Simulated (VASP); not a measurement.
Set up this calculation in VASP 6.6.1, as the native input.

```
Task                   : single point
Functional             : PBE
Potentials or basis    : VASP PAW PBE potentials, release 64 (Si)
Cutoff                 : 520 eV
k mesh                 : 8 × 8 × 8
Occupations            : fermi-dirac, width 0.05 eV
Spin                   : no spin polarisation
Dipole correction      : no
Further INCAR settings : ALGO = Normal; EDIFF = 1e-06; NBANDS = 16
```

The structure of Si lies in POSCAR:

```
Si
1.0
    0.0000000000      2.6599000000      4.6432400000
    2.4222700000      0.0000000000      4.6432400000
    2.4222700000      2.6599000000      0.0000000000
Si
4
Direct
    0.7273900000      0.2726100000      0.7273900000
    0.2726100000      0.7273900000      0.2726100000
    0.7797700000      0.7797700000      0.2202300000
    0.2202300000      0.2202300000      0.7797700000
```

This isn't the form of Si at room conditions, which is diamond.

The input as run:

INCAR

```
ALGO     = Normal         # electronic algorithm
EDIFF    = 1E-6           # SCF threshold, eV
ENCUT    = 520            # plane-wave cutoff, eV
GGA      = PE             # functional
ISIF     = 2              # what is computed and relaxed
ISMEAR   = -1             # smearing method
LASPH    = True           # aspherical terms in the spheres
LCHARG   = False          # write CHGCAR
LREAL    = False          # projectors in reciprocal space
LWAVE    = False          # write WAVECAR
NBANDS   = 16             # bands
NELM     = 100            # most SCF steps
PREC     = Accurate       # precision mode
SIGMA    = 0.05           # smearing width, eV
```

KPOINTS

```
k-points
0
Gamma
  8 8 8
```

Potentials or basis: VASP PAW PBE potentials, release 64 (Si).

Launch:

```console
$ cat potpaw_PBE.64/Si/POTCAR > POTCAR
$ mpirun -np 1 vasp_std > vasp.out
```

It gave:

```yaml
Pressure: 3.3 GPa
Largest_force: 0.113 eV/Å
Band_gap_on_the_k_mesh: none (metal or under the smearing width)
```

It took 2.2 min on 1 thread of AMD EPYC 7R13 (shared host), peak memory 0.22 GiB.
